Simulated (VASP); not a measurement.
# Tc3Mo (Pm-3m) in VASP: further runs

Tc3Mo is run at these levels: PBEsol; tasks: single point.

All numbers are computed with VASP 6.6.1; they aren't measurements. Logs are shortened: lines on timing, memory, paths and dates and some standing lists are left out, and cuts for length are marked.

## Step 1: The cell of the first run

Symmetry: Pm-3m, No. 221, cubic system. Conventional cell: a = 3.914 Å, b = 3.914 Å, c = 3.914 Å, α = 90.00°, β = 90.00°, γ = 90.00°. Tc (site symmetry 4/mmm) has 8 Tc at 2.77 Å and 4 Mo at 2.77 Å within 3.6 Å. Within 3.6 Å of Mo (site symmetry m-3m) lie 12 Tc at 2.77 Å.

## Step 2: Single point, PBEsol

The input, INCAR:

```
PREC = Accurate
ENCUT = 520
EDIFF = 1E-7
ISMEAR = -1
SIGMA = 0.25
LREAL = F
LASPH = T
NELM = 60
ALGO = Normal
ISIF = 2
LWAVE = F
LCHARG = F
GGA = PS
NBANDS = 34
```

The input, KPOINTS:

```
regular mesh
0
Gamma
  7 7 7
```

The input, POSCAR:

```
Tc3Mo
1.0
    3.9143190000      0.0000000000      0.0000000000
    0.0000000000      3.9143190000      0.0000000000
    0.0000000000      0.0000000000      3.9143190000
Tc Mo
3 1
Direct
    0.0000000000      0.5000000000      0.5000000000
    0.5000000000      0.0000000000      0.5000000000
    0.5000000000      0.5000000000      0.0000000000
    0.0000000000      0.0000000000      0.0000000000
```

Potentials or basis: VASP PAW PBE potentials, release 64 (Tc_pv, Mo_sv).

On the command line:

```console
> cat potpaw_PBE.64/Tc_pv/POTCAR potpaw_PBE.64/Mo_sv/POTCAR > POTCAR
> mpirun -np 1 vasp_std > vasp.out
```

OUTCAR:

```text
PREC = Accurate
   ENCUT = 520
   EDIFF = 1E-7
   ISMEAR = -1
   LREAL = F
   LASPH = T
   NELM = 60
   ISIF = 2
   GGA = PS

 ion  position               nearest neighbor table
   1  0.000  0.500  0.500-   2 2.77   3 2.77   4 2.77   3 2.77   4 2.77   2 2.77   4 2.77   4 2.77
                             2 2.77   3 2.77   3 2.77   2 2.77
   2  0.500  0.000  0.500-   1 2.77   3 2.77   4 2.77   3 2.77   4 2.77   1 2.77   3 2.77   3 2.77
                             1 2.77   4 2.77   4 2.77   1 2.77
   3  0.500  0.500  0.000-   1 2.77   2 2.77   4 2.77   1 2.77   2 2.77   2 2.77   4 2.77   2 2.77
                             1 2.77   4 2.77   1 2.77   4 2.77
   4  0.000  0.000  0.000-   1 2.77   2 2.77   3 2.77   1 2.77   2 2.77   1 2.77   3 2.77   1 2.77
                             2 2.77   3 2.77   2 2.77   3 2.77

  LATTYP: Found a simple cubic cell.
 ALAT       =     3.9143190000

  Lattice vectors:

 A1 = (   3.9143190000,   0.0000000000,   0.0000000000)
 A2 = (   0.0000000000,   3.9143190000,   0.0000000000)
 A3 = (   0.0000000000,   0.0000000000,   3.9143190000)

Analysis of symmetry for initial positions (statically):
=====================================================================
 Subroutine PRICEL returns:
 Original cell was already a primitive cell.

 Routine SETGRP: Setting up the symmetry group for a
 simple cubic supercell.

 Subroutine GETGRP returns: Found 48 space group operations
 (whereof 48 operations were pure point group operations)
 out of a pool of 48 trial point group operations.

The static configuration has the point symmetry O_h .

Analysis of symmetry for dynamics (positions and initial velocities):
=====================================================================
 Subroutine PRICEL returns:
 Original cell was already a primitive cell.

 Routine SETGRP: Setting up the symmetry group for a
 simple cubic supercell.

 Subroutine GETGRP returns: Found 48 space group operations
 (whereof 48 operations were pure point group operations)
 out of a pool of 48 trial point group operations.

The dynamic configuration has the point symmetry O_h .

 Subroutine INISYM returns: Found 48 space group operations
 (whereof 48 operations are pure point group operations),
 and found     1 'primitive' translations

----------------------------------------------------------------------------------------

                                     Primitive cell

  volume of cell :      59.9748

  direct lattice vectors                    reciprocal lattice vectors
     3.914319000  0.000000000  0.000000000     0.255472280  0.000000000  0.000000000
     0.000000000  3.914319000  0.000000000     0.000000000  0.255472280  0.000000000
     0.000000000  0.000000000  3.914319000     0.000000000  0.000000000  0.255472280

  length of vectors
     3.914319000  3.914319000  3.914319000     0.255472280  0.255472280  0.255472280

  position of ions in fractional coordinates (direct lattice)
     0.000000000  0.500000000  0.500000000
     0.500000000  0.000000000  0.500000000
     0.500000000  0.500000000  0.000000000
     0.000000000  0.000000000  0.000000000

  ion indices of the primitive-cell ions
   primitive index   ion index
                 1           1
                 2           2
                 3           3
                 4           4

----------------------------------------------------------------------------------------

 KPOINTS: regular mesh

Automatic generation of k-mesh.
 Grid dimensions read from file:
 generate k-points for:    7    7    7

 Generating k-lattice:

  Cartesian coordinates                     Fractional coordinates (reciprocal lattice)
     0.036496040  0.000000000  0.000000000     0.142857143  0.000000000  0.000000000
     0.000000000  0.036496040  0.000000000     0.000000000  0.142857143  0.000000000
     0.000000000  0.000000000  0.036496040     0.000000000  0.000000000  0.142857143

  Length of vectors
     0.036496040  0.036496040  0.036496040

  Shift w.r.t. Gamma in fractional coordinates (k-lattice)
     0.000000000  0.000000000  0.000000000

 Subroutine IBZKPT returns following result:
 ===========================================

 Found     20 irreducible k-points:

 Following reciprocal coordinates:
            Coordinates               Weight
  0.000000  0.000000  0.000000      1.000000
  0.142857  0.000000  0.000000      6.000000
  0.285714  0.000000  0.000000      6.000000
  0.428571  0.000000  0.000000      6.000000
  0.142857  0.142857  0.000000     12.000000
  0.285714  0.142857  0.000000     24.000000
[... 12 lines left out ...]
  0.428571  0.428571  0.285714     24.000000
  0.428571  0.428571  0.428571      8.000000
   k-points           NKPTS =     20   k-points in BZ     NKDIM =     20   number of bands    NBANDS=     34
   number of dos      NEDOS =    301   number of ions     NIONS =      4
   total plane-waves  NPLWV =  27000
   dimension x,y,z NGX =    30 NGY =   30 NGZ =   30
   dimension x,y,z NGXF=    60 NGYF=   60 NGZF=   60
   ions per type =               3   1
   NGX,Y,Z   is equivalent  to a cutoff of  12.74, 12.74, 12.74 a.u.
   NGXF,Y,Z  is equivalent  to a cutoff of  25.48, 25.48, 25.48 a.u.
 SYSTEM =  unknown system
   PREC   = accura    normal or accurate (medium, high low for compatibility)
   ISTART =      0    job   : 0-new  1-cont  2-samecut
   ICHARG =      2    charge: 1-file 2-atom 10-const
   ISPIN  =      1    spin polarized calculation?
   LNONCOLLINEAR =      F non collinear calculations
   LSORBIT =      F    spin-orbit coupling
   LASPH  =      T    aspherical Exc in radial PAW
   ENCUT  =  520.0 eV  38.22 Ry    6.18 a.u.   7.28  7.28  7.28*2*pi/ulx,y,z
   NELM   =     60;   NELMIN=  2; NELMDL= -5     # of ELM steps
   EDIFF  = 0.1E-06   stopping-criterion for ELM
   LREAL  =      F    real-space projection
   EDIFFG = 0.1E-05   stopping-criterion for IOM
   NSW    =      0    number of steps for IOM
   IBRION =     -1    ionic relax: 0-MD 1-quasi-New 2-CG
   NFREE  =      0    steps in history (QN), initial steepest desc. (CG)
   ISIF   =      2    stress and relaxation
   ISYM   =      2    0-nonsym 1-usesym 2-fastsym
   POTIM  = 0.5000    time-step for ionic-motion
   TEBEG  =    0.0;   TEEND  =   0.0 temperature during run
   PSTRESS=    0.0 pullay stress
   NELECT =      53.0000    total number of electrons
   NUPDOWN=      -1.0000    fix difference up-down
   EMIN   =  10.00;   EMAX   =-10.00  energy-range for DOS
   EFERMI =   0.00;   METHOD = LEGACY
   ISMEAR =    -1;   SIGMA  =   0.25  broadening in eV -4-tet -1-fermi 0-gaus
   EFERMI_NEDOS =   21; number of points for ismear=-14 and -15
   IALGO  =     38    algorithm
   IMIX   =      4    mixing-type and parameters
     AMIX     =   0.40;   BMIX     =  1.00
     AMIX_MAG =   1.60;   BMIX_MAG =  1.00
  volume/ion in A,a.u.               =      14.99       101.18
  Fermi-wavevector in a.u.,A,eV,Ry     =   1.571004  2.968767 33.579899  2.468053
  Thomas-Fermi vector in A             =   2.672653
   LORBIT       =      0    0 simple, 1 ext, 2 COOP (PROOUT), +10 PAW based schemes
   GGA     = PS    functional components
   LHFCALC =     F    Hartree Fock is set to
   AEXX    =    0.0000 exact exchange contribution
   IVDW    =     0    specifies the selected vdW correction
   LEPSILON=     F    determine dielectric tensor
   LRPA    =     F    only Hartree local field effects (RPA)
 non-spin polarized calculation
  energy-cutoff  :      520.00
  volume of cell :       59.97
 maximum number of plane-waves:      1630
 NGX is ok and might be reduce to    30
   NGX = 15   NGY = 15   NGZ = 15

 number of electron      52.9999979 magnetization

 Free energy of the ion-electron system (eV)
  ---------------------------------------------------
  ext. energy  EPLUGINS =         0.00000000
  ---------------------------------------------------
  free energy    TOTEN  =       -45.44836232 eV

  energy without entropy =      -44.52793525  energy(sigma->0) =      -44.98814879

 E-fermi :  12.0869     XC(G=0): -13.6900

 val. band max:       12.0855361404   @ k =   0.4286   0.2857   0.1429
 cond. band min:      12.1054109054   @ k =   0.4286   0.4286   0.0000
 fundamental gap:      0.0198747650
 Fermi energy:        12.0868775793

 k-point     1 :       0.0000    0.0000    0.0000
  band No.  band energies     occupation
      1     -48.5849      2.00000
      2     -26.9929      2.00000
      3     -26.9929      2.00000
      4     -26.9929      2.00000
      5     -26.4953      2.00000
      6     -26.4953      2.00000
[... 26 lines left out ...]
     33      15.9389      0.00000
     34      15.9389      0.00000

 k-point     2 :       0.1429    0.0000    0.0000
  band No.  band energies     occupation
      1     -48.5850      2.00000
      2     -26.9696      2.00000
      3     -26.9696      2.00000
      4     -26.9559      2.00000
      5     -26.5031      2.00000
      6     -26.5031      2.00000
[... 26 lines left out ...]
     33      15.3879      0.00000
     34      15.4561      0.00000

 k-point     3 :       0.2857    0.0000    0.0000
  band No.  band energies     occupation
      1     -48.5852      2.00000
      2     -26.9084      2.00000
      3     -26.9084      2.00000
      4     -26.8517      2.00000
      5     -26.5316      2.00000
      6     -26.5316      2.00000
[... 26 lines left out ...]
     33      14.8545      0.00003
     34      15.4585      0.00000
[... 556 lines left out ...]
 k-point    19 :       0.4286    0.4286    0.2857
  band No.  band energies     occupation
      1     -48.5838      2.00000
      2     -27.1185      2.00000
      3     -26.9146      2.00000
      4     -26.8652      2.00000
      5     -26.8574      2.00000
      6     -26.3856      2.00000
[... 26 lines left out ...]
     33      15.1056      0.00001
     34      15.4515      0.00000

 k-point    20 :       0.4286    0.4286    0.4286
  band No.  band energies     occupation
      1     -48.5832      2.00000
      2     -27.1905      2.00000
      3     -26.9342      2.00000
      4     -26.9342      2.00000
      5     -26.9308      2.00000
      6     -26.2839      2.00000
[... 26 lines left out ...]
     33      15.4442      0.00000
     34      15.4443      0.00000

------------------------ aborting loop because EDIFF is reached ----------------------------------------

  FORCE on cell =-STRESS in cart. coord.  units (eV):
  Direction    XX          YY          ZZ          XY          YZ          ZX
  --------------------------------------------------------------------------------------
  -------------------------------------------------------------------------------------
  Total       -3.7452295     -3.7452295     -3.7452295     -0.0000000      0.0000000     -0.0000000
  in kB     -100.0507561   -100.0507561   -100.0507561     -0.0000000      0.0000000     -0.0000000
  external PRESSURE =    -100.0507561 kB  Pullay stress =       0.0000000 kB

 VOLUME and BASIS-vectors are now :
 -----------------------------------------------------------------------------
  energy-cutoff  :      520.00
  volume of cell :       59.97
      direct lattice vectors                 reciprocal lattice vectors
     3.914319000  0.000000000  0.000000000     0.255472280  0.000000000  0.000000000
     0.000000000  3.914319000  0.000000000     0.000000000  0.255472280  0.000000000
     0.000000000  0.000000000  3.914319000     0.000000000  0.000000000  0.255472280

 POSITION                                       TOTAL-FORCE (eV/Angst)
 -----------------------------------------------------------------------------------
      0.00000      1.95716      1.95716         0.000000      0.000000      0.000000
      1.95716      0.00000      1.95716         0.000000      0.000000      0.000000
      1.95716      1.95716      0.00000         0.000000      0.000000      0.000000
      0.00000      0.00000      0.00000         0.000000      0.000000      0.000000
 -----------------------------------------------------------------------------------
    total drift:                                0.000000      0.000000     -0.000000

  FREE ENERGIE OF THE ION-ELECTRON SYSTEM (eV)
  ---------------------------------------------------
  free  energy   TOTEN  =       -45.4483623224 eV

  energy  without entropy=      -44.5279352544  energy(sigma->0) =      -44.98814879
```

It took 17 s on 1 thread of Intel Xeon 6975P-C (Granite Rapids), shared host; peak memory 0.18 GiB.

What came out:

```yaml
Free_energy: -45.4484 eV
Pressure: -10.0 GPa
Band_gap_on_the_k_mesh: zero (an odd number of electrons rules out a gap without spin polarisation)
```

Caveat: the cell stands under tension; the PAW data sets were made with another functional, which shifts forces and pressure a little.

## Step 3: Single point, PBEsol

The input, INCAR:

```
PREC = Accurate ; ENCUT = 520
EDIFF = 1E-6 ; ISMEAR = -1
SIGMA = 0.15 ; LREAL = False
LASPH = True ; NELM = 100
ALGO = Normal ; ISIF = 2
LWAVE = False ; LCHARG = True
GGA = PS ; LELF = True
LVHAR = True ; NBANDS = 34
```

The input, KPOINTS:

```
Automatic mesh
0
Gamma
  7 7 7
```

POSCAR is that of step 2.

Potentials or basis: VASP PAW PBE potentials, release 64 (Tc_pv, Mo_sv).

On the command line:

```console
> cat potpaw_PBE.64/Tc_pv/POTCAR potpaw_PBE.64/Mo_sv/POTCAR > POTCAR
> mpirun -np 1 vasp_std > vasp.out
```

Run time: 16 s. Hardware: 1 thread of Intel Xeon 6975P-C (Granite Rapids), shared host; peak memory 0.18 GiB.

The run converged. Its results:

* Free energy: -45.1566 eV
* Pressure: -10.9 GPa
* Band gap on the k mesh: zero (an odd number of electrons rules out a gap without spin polarisation)

Levels at points of the mesh, in eV from the Fermi level:
| k point | band 22 | band 23 | band 24 | band 25 | band 26 | band 27 | band 28 | band 29 | band 30 | band 31 |
| --- | --- | --- | --- | --- | --- | --- | --- | --- | --- | --- |
| (0.00, 0.00, 0.00) | -1.44 | -1.44 | 1.09 | 1.09 | 2.77 | 3.34 | 3.34 | 3.38 | 3.38 | 3.38 |

Caveat: the cell stands under tension; the PAW data sets were made with another functional, which shifts forces and pressure a little.

## Step 4: Single point, PBEsol

The input, INCAR:

```
SYSTEM = Tc3Mo
PREC = Accurate
ENCUT = 520
EDIFF = 1E-6
ISMEAR = -1
SIGMA = 0.1
LREAL = .False.
LASPH = .True.
NELM = 100
ALGO = Normal
ISIF = 2
LWAVE = .False.
LCHARG = .True.
GGA = PS
LELF = .True.
LVHAR = .True.
NBANDS = 34
```

The input, KPOINTS:

```
regular mesh
0
Gamma
  7 7 7
  0 0 0
```

POSCAR is that of step 3.

On the command line:

```console
> cat potpaw_PBE.64/Tc_pv/POTCAR potpaw_PBE.64/Mo_sv/POTCAR > POTCAR
> mpirun -np 1 vasp_std > vasp.out
```

Wall time 16 s (1 thread of Intel Xeon 6975P-C (Granite Rapids), shared host); peak memory 0.19 GiB.

It converged, with:

```yaml
Free_energy: -45.0656 eV
Pressure: -11.1 GPa
Band_gap_on_the_k_mesh: zero (an odd number of electrons rules out a gap without spin polarisation)
```

Levels at points of the mesh, in eV from the Fermi level:
```csv
k point,band 23,band 24,band 25,band 26,band 27,band 28,band 29,band 30
"(0.00, 0.00, 0.00)",-1.43,1.10,1.10,2.78,3.34,3.34,3.38,3.38
```

Caveat: the cell stands under tension; the PAW data sets were made with another functional, which shifts forces and pressure a little.

## Step 5: The runs side by side

| smearing | gap on the mesh (eV) | pressure (GPa) |
| --- | --- | --- |
| fermi-dirac 0.25 eV | none | -10.0 |
| fermi-dirac 0.15 eV | none | -10.9 |
| fermi-dirac 0.1 eV | none | -11.1 |

Alike in all rows: task single point; level PBEsol; potentials or basis VASP PAW PBE potentials, release 64 (Tc_pv, Mo_sv); no spin polarisation; cell as given; k mesh 7 × 7 × 7; cutoff (eV) 520.

Caveats: the cell stands under tension; the PAW data sets were made with another functional, which shifts forces and pressure a little.

Total energies depend on the potentials used, so only differences within one code and one set of settings carry meaning.
